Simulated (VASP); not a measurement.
# Ta3Ru (I4mm) in VASP: single point with r2SCAN

Aim: the single point of Ta3Ru with r2SCAN.

All numbers are computed with VASP 6.6.1; they aren't measurements. Logs are shortened: lines on timing, memory, paths and dates and some standing lists are left out, and cuts for length are marked.

**1. The cell of the first run**

Symmetry: I4mm, No. 107, tetragonal system. The conventional cell has a = 4.546 Å, b = 4.546 Å, c = 6.429 Å, α = 90.00°, β = 90.00°, γ = 90.00°. Ta (site symmetry 2mm) has 4 Ru at 2.61 to 2.98 Å and 10 Ta at 2.69 to 3.21 Å within 3.4 Å. Ta (site symmetry 4mm) has 8 Ta at 2.69 to 2.88 Å and 6 Ru at 3.06 to 3.37 Å within 3.5 Å. Ru (site symmetry 4mm) has 14 Ta at 2.61 to 3.37 Å within 3.4 Å.

**2. Single point, r2SCAN (atoms displaced along a vibrational mode)**

Input file POSCAR:

```
Ta3Ru
1.0
    0.0000000000      3.2145212709      3.2145212709
    3.2145212709      0.0000000000      3.2145212709
    3.2145212709      3.2145212709      0.0000000000
Ta Ru
3 1
Direct
    0.2347728893      0.2652271107      0.2347728893
    0.7347728893      0.7652271107      0.7347728893
    0.5109061019      0.4890938981      0.5109061019
    0.0349974352     -0.0349974352      0.0349974352
```

Input file INCAR.step1:

```
SYSTEM = Ta3Ru
ALGO = Normal ; EDIFF = 1E-5
ENCUT = 550 ; GGA = PE
GGA_COMPAT = .FALSE. ; ISMEAR = 0
LASPH = .TRUE. ; LCHARG = .FALSE.
LREAL = .FALSE. ; LWAVE = .TRUE.
NBANDS = 32 ; NELM = 120
PREC = Accurate ; SIGMA = 0.15
```

Input file INCAR.step2:

```
SYSTEM = Ta3Ru
ALGO = Normal ; EDIFF = 1E-6
ENCUT = 550 ; GGA_COMPAT = .FALSE.
ISIF = 2 ; ISMEAR = 0
ISTART = 1 ; LASPH = .TRUE.
LCHARG = .FALSE. ; LMIXTAU = .TRUE.
LREAL = .FALSE. ; LWAVE = .FALSE.
METAGGA = R2SCAN ; NBANDS = 32
NELM = 120 ; PREC = Accurate
SIGMA = 0.15
```

Input file KPOINTS:

```
k-points
0
G
  14 14 14
  0 0 0
```

Potentials or basis: VASP PAW PBE potentials, release 64 (Ta_pv, Ru_pv).

On the command line:

```
$ cat potpaw_PBE.64/Ta_pv/POTCAR potpaw_PBE.64/Ru_pv/POTCAR > POTCAR
$ cp INCAR.step1 INCAR
$ mpirun -np 1 vasp_std > vasp.out
$ cp INCAR.step2 INCAR
$ mpirun -np 1 vasp_std > vasp.out
```

OUTCAR:

```text
SYSTEM = Ta3Ru
   EDIFF = 1E-6
   ENCUT = 550
   ISIF = 2
   ISMEAR = 0
   ISTART = 1
   LASPH = .TRUE.
   LREAL = .FALSE.
   METAGGA = R2SCAN
   NELM = 120
   PREC = Accurate

 ion  position               nearest neighbor table
   1  0.235  0.265  0.235-   4 2.61   4 2.61   3 2.69   3 2.69   3 2.88   3 2.88   4 2.98   4 2.98
                             2 3.21   2 3.21   2 3.21   2 3.21   2 3.21   2 3.21
   2  0.735  0.765  0.735-   4 2.61   4 2.61   3 2.69   3 2.69   3 2.88   3 2.88   4 2.98   4 2.98
                             1 3.21   1 3.21   1 3.21   1 3.21   1 3.21   1 3.21
   3  0.511  0.489  0.511-   1 2.69   1 2.69   2 2.69   2 2.69   2 2.88   1 2.88   2 2.88   1 2.88
                             4 3.06   4 3.22   4 3.22   4 3.22   4 3.22   4 3.37
   4  0.035  0.965  0.035-   1 2.61   2 2.61   2 2.61   1 2.61   2 2.98   1 2.98   2 2.98   1 2.98
                             3 3.06   3 3.22   3 3.22   3 3.22   3 3.22   3 3.37

  LATTYP: Found a face centered cubic cell.
 ALAT       =     6.4290425418

  Lattice vectors:

 A1 = (   0.0000000000,   3.2145212709,   3.2145212709)
 A2 = (   3.2145212709,   0.0000000000,   3.2145212709)
 A3 = (   3.2145212709,   3.2145212709,   0.0000000000)

Analysis of symmetry for initial positions (statically):
=====================================================================
 Subroutine PRICEL returns:
 Original cell was already a primitive cell.

 Routine SETGRP: Setting up the symmetry group for a
 face centered cubic supercell.

 Subroutine GETGRP returns: Found  8 space group operations
 (whereof  8 operations were pure point group operations)
 out of a pool of 48 trial point group operations.

The static configuration has the point symmetry C_4v.

Analysis of symmetry for dynamics (positions and initial velocities):
=====================================================================
 Subroutine PRICEL returns:
 Original cell was already a primitive cell.

 Routine SETGRP: Setting up the symmetry group for a
 face centered cubic supercell.

 Subroutine GETGRP returns: Found  8 space group operations
 (whereof  8 operations were pure point group operations)
 out of a pool of 48 trial point group operations.

The dynamic configuration has the point symmetry C_4v.

 Subroutine INISYM returns: Found  8 space group operations
 (whereof  8 operations are pure point group operations),
 and found     1 'primitive' translations

----------------------------------------------------------------------------------------

                                     Primitive cell

  volume of cell :      66.4322

  direct lattice vectors                    reciprocal lattice vectors
     0.000000000  3.214521271  3.214521271    -0.155544157  0.155544157  0.155544157
     3.214521271  0.000000000  3.214521271     0.155544157 -0.155544157  0.155544157
     3.214521271  3.214521271  0.000000000     0.155544157  0.155544157 -0.155544157

  length of vectors
     4.546019578  4.546019578  4.546019578     0.269410382  0.269410382  0.269410382

  position of ions in fractional coordinates (direct lattice)
     0.234772889  0.265227111  0.234772889
     0.734772889  0.765227111  0.734772889
     0.510906102  0.489093898  0.510906102
     0.034997435  0.965002565  0.034997435

  ion indices of the primitive-cell ions
   primitive index   ion index
                 1           1
                 2           2
                 3           3
                 4           4

----------------------------------------------------------------------------------------

 KPOINTS: k-points

Automatic generation of k-mesh.
 Grid dimensions read from file:
 generate k-points for:   14   14   14

 Generating k-lattice:

  Cartesian coordinates                     Fractional coordinates (reciprocal lattice)
    -0.011110297  0.011110297  0.011110297     0.071428571  0.000000000  0.000000000
     0.011110297 -0.011110297  0.011110297     0.000000000  0.071428571  0.000000000
     0.011110297  0.011110297 -0.011110297     0.000000000  0.000000000  0.071428571

  Length of vectors
     0.019243599  0.019243599  0.019243599

  Shift w.r.t. Gamma in fractional coordinates (k-lattice)
     0.000000000  0.000000000  0.000000000

 Subroutine IBZKPT returns following result:
 ===========================================

 Found    244 irreducible k-points:

 Following reciprocal coordinates:
            Coordinates               Weight
  0.000000  0.000000  0.000000      1.000000
  0.071429  0.000000  0.000000      8.000000
  0.142857  0.000000  0.000000      8.000000
  0.214286  0.000000  0.000000      8.000000
  0.285714  0.000000  0.000000      8.000000
  0.357143  0.000000  0.000000      8.000000
[... 16 lines left out ...]
 -0.428571  0.071429  0.000000     16.000000
  0.071429  0.000000 -0.428571      8.000000
 [... further k-points ...]
   k-points           NKPTS =    244   k-points in BZ     NKDIM =    244   number of bands    NBANDS=     32
   number of dos      NEDOS =    301   number of ions     NIONS =      4
   total plane-waves  NPLWV =  46656
   dimension x,y,z NGX =    36 NGY =   36 NGZ =   36
   dimension x,y,z NGXF=    72 NGYF=   72 NGZF=   72
   ions per type =               3   1
   NGX,Y,Z   is equivalent  to a cutoff of  13.17, 13.17, 13.17 a.u.
   NGXF,Y,Z  is equivalent  to a cutoff of  26.33, 26.33, 26.33 a.u.
 SYSTEM =  Ta3Ru
   PREC   = accura    normal or accurate (medium, high low for compatibility)
   ISTART =      1    job   : 0-new  1-cont  2-samecut
   ICHARG =      0    charge: 1-file 2-atom 10-const
   ISPIN  =      1    spin polarized calculation?
   LNONCOLLINEAR =      F non collinear calculations
   LSORBIT =      F    spin-orbit coupling
   LASPH  =      T    aspherical Exc in radial PAW
   ENCUT  =  550.0 eV  40.42 Ry    6.36 a.u.   8.69  8.69  8.69*2*pi/ulx,y,z
   NELM   =    120;   NELMIN=  2; NELMDL=  0     # of ELM steps
   EDIFF  = 0.1E-05   stopping-criterion for ELM
   LREAL  =      F    real-space projection
   EDIFFG = 0.1E-04   stopping-criterion for IOM
   NSW    =      0    number of steps for IOM
   IBRION =     -1    ionic relax: 0-MD 1-quasi-New 2-CG
   NFREE  =      0    steps in history (QN), initial steepest desc. (CG)
   ISIF   =      2    stress and relaxation
   ISYM   =      2    0-nonsym 1-usesym 2-fastsym
   POTIM  = 0.5000    time-step for ionic-motion
   TEBEG  =    0.0;   TEEND  =   0.0 temperature during run
   PSTRESS=    0.0 pullay stress
   NELECT =      47.0000    total number of electrons
   NUPDOWN=      -1.0000    fix difference up-down
   EMIN   =  10.00;   EMAX   =-10.00  energy-range for DOS
   EFERMI =   0.00;   METHOD = LEGACY
   ISMEAR =     0;   SIGMA  =   0.15  broadening in eV -4-tet -1-fermi 0-gaus
   EFERMI_NEDOS =   21; number of points for ismear=-14 and -15
   IALGO  =     38    algorithm
   IMIX   =      4    mixing-type and parameters
     AMIX     =   0.40;   BMIX     =  1.00
     AMIX_MAG =   1.60;   BMIX_MAG =  1.00
  volume/ion in A,a.u.               =      16.61       112.08
  Fermi-wavevector in a.u.,A,eV,Ry     =   1.458751  2.756640 28.952576  2.127954
  Thomas-Fermi vector in A             =   2.575399
   LORBIT       =      0    0 simple, 1 ext, 2 COOP (PROOUT), +10 PAW based schemes
   METAGGA = R2SCAN    functional components
   LHFCALC =     F    Hartree Fock is set to
   AEXX    =    0.0000 exact exchange contribution
   IVDW    =     0    specifies the selected vdW correction
   LEPSILON=     F    determine dielectric tensor
   LRPA    =     F    only Hartree local field effects (RPA)
 non-spin polarized calculation
 Gauss-broadening in eV      SIGMA  =   0.15
  energy-cutoff  :      550.00
  volume of cell :       66.43
 maximum number of plane-waves:      1972
   NGX = 17   NGY = 17   NGZ = 17

 number of electron      46.9999994 magnetization

 Free energy of the ion-electron system (eV)
  ---------------------------------------------------
  ext. energy  EPLUGINS =         0.00000000
  ---------------------------------------------------
  free energy    TOTEN  =      -171.54416744 eV

  energy without entropy =     -171.51618217  energy(sigma->0) =     -171.53017481

 E-fermi :   7.1498     XC(G=0): -14.1921

 val. band max:        7.1496742626   @ k =   0.3571   0.1429   0.5000
 cond. band min:       7.1506887953   @ k =   0.1429   0.1429   0.0000
 fundamental gap:      0.0010145327
 Fermi energy:         7.1498362074

 k-point     1 :       0.0000    0.0000    0.0000
  band No.  band energies     occupation
      1     -36.9814      2.00000
      2     -36.9814      2.00000
      3     -36.9380      2.00000
      4     -28.3119      2.00000
      5     -28.3119      2.00000
      6     -28.2195      2.00000
[... 24 lines left out ...]
     31      12.5000      0.00000
     32      12.5516      0.00000

 k-point     2 :       0.0714    0.0000    0.0000
  band No.  band energies     occupation
      1     -36.9815      2.00000
      2     -36.9811      2.00000
      3     -36.9382      2.00000
      4     -28.3271      2.00000
      5     -28.3156      2.00000
      6     -28.2189      2.00000
[... 24 lines left out ...]
     31      12.3357      0.00000
     32      12.6902      0.00000

 k-point     3 :       0.1429    0.0000    0.0000
  band No.  band energies     occupation
      1     -36.9817      2.00000
      2     -36.9804      2.00000
      3     -36.9387      2.00000
      4     -28.3512      2.00000
      5     -28.3258      2.00000
      6     -28.2331      2.00000
[... 24 lines left out ...]
     31      12.1905      0.00000
     32      12.7107      0.00000

 k-point     4 :       0.2143    0.0000    0.0000
  band No.  band energies     occupation
      1     -36.9821      2.00000
      2     -36.9792      2.00000
      3     -36.9394      2.00000
      4     -28.3647      2.00000
      5     -28.3394      2.00000
      6     -28.2541      2.00000
[... 654 lines left out ...]
     31      11.7576      0.00000
     32      12.1315      0.00000

 k-point    23 :      -0.4286    0.0714    0.0000
  band No.  band energies     occupation
      1     -36.9828      2.00000
      2     -36.9754      2.00000
      3     -36.9420      2.00000
      4     -28.3958      2.00000
      5     -28.3354      2.00000
      6     -28.2809      2.00000
[... 24 lines left out ...]
     31      11.8288      0.00000
     32      12.0536      0.00000

 k-point    24 :       0.0714    0.0000   -0.4286
  band No.  band energies     occupation
      1     -36.9831      2.00000
      2     -36.9748      2.00000
      3     -36.9422      2.00000
      4     -28.3762      2.00000
      5     -28.3536      2.00000
      6     -28.2886      2.00000
[... 24 lines left out ...]
     31      11.8142      0.00000
     32      12.2864      0.00000

 [... further k-points ...]
[... 5 lines left out ...]
  --------------------------------------------------------------------------------------
  -------------------------------------------------------------------------------------
  Total        3.2842118      1.3821412      3.2842118     -0.0000000      0.0000000      0.0000000
  in kB       79.2068663     33.3337436     79.2068663     -0.0000000      0.0000000      0.0000000
  external PRESSURE =      63.9158254 kB  Pullay stress =       0.0000000 kB

 VOLUME and BASIS-vectors are now :
 -----------------------------------------------------------------------------
  energy-cutoff  :      550.00
  volume of cell :       66.43
      direct lattice vectors                 reciprocal lattice vectors
     0.000000000  3.214521271  3.214521271    -0.155544157  0.155544157  0.155544157
     3.214521271  0.000000000  3.214521271     0.155544157 -0.155544157  0.155544157
     3.214521271  3.214521271  0.000000000     0.155544157  0.155544157 -0.155544157

 POSITION                                       TOTAL-FORCE (eV/Angst)
 -----------------------------------------------------------------------------------
      1.60726      1.50936      1.60726         0.000000      2.015318      0.000000
      4.82178      4.72389      4.82178         0.000000      2.015318      0.000000
      3.21452      3.28464      3.21452         0.000000     -1.182752      0.000000
      3.21452      0.22500      3.21452         0.000000     -2.847885      0.000000
 -----------------------------------------------------------------------------------
    total drift:                               -0.000000     -0.000374     -0.000000

  FREE ENERGIE OF THE ION-ELECTRON SYSTEM (eV)
  ---------------------------------------------------
  free  energy   TOTEN  =      -171.5441674439 eV

  energy  without entropy=     -171.5161821693  energy(sigma->0) =     -171.53017481
```

Run time: 46 min. Hardware: 1 thread of Intel Xeon 8259CL, shared host; peak memory 0.58 GiB.

Results:

* Free energy: -171.5442 eV
* Pressure: 6.4 GPa
* Largest force: 2.848 eV/Å
* Band gap on the k mesh: zero (an odd number of electrons rules out a gap without spin polarisation)

Forces on the atoms (eV/Å):
```
Ta   0.000  2.015  0.000
Ta   0.000  2.015  0.000
Ta   0.000 -1.183  0.000
Ru   0.000 -2.848  0.000
```

Levels at points of the mesh, in eV from the Fermi level:
```csv
k point,band 22,band 23,band 24,band 25,band 26,band 27
"(0.00, 0.00, 0.00)",-0.35,0.03,0.03,0.68,1.36,4.78
"(0.50, 0.00, 0.00)",-1.75,-1.35,-1.32,1.51,1.99,2.47
"(0.50, 0.50, 0.00)",-0.34,0.59,0.69,0.99,1.65,1.92
"(0.50, 0.00, 0.50)",-0.36,-0.20,0.65,0.95,0.95,1.52
```

Caveat: the cell differs from its parent crystal (atoms displaced along a vibrational mode); the cell stands under pressure; the PAW data sets were made with another functional, which shifts forces and pressure a little; spin-orbit coupling is left out, which moves the levels of the heavy elements.
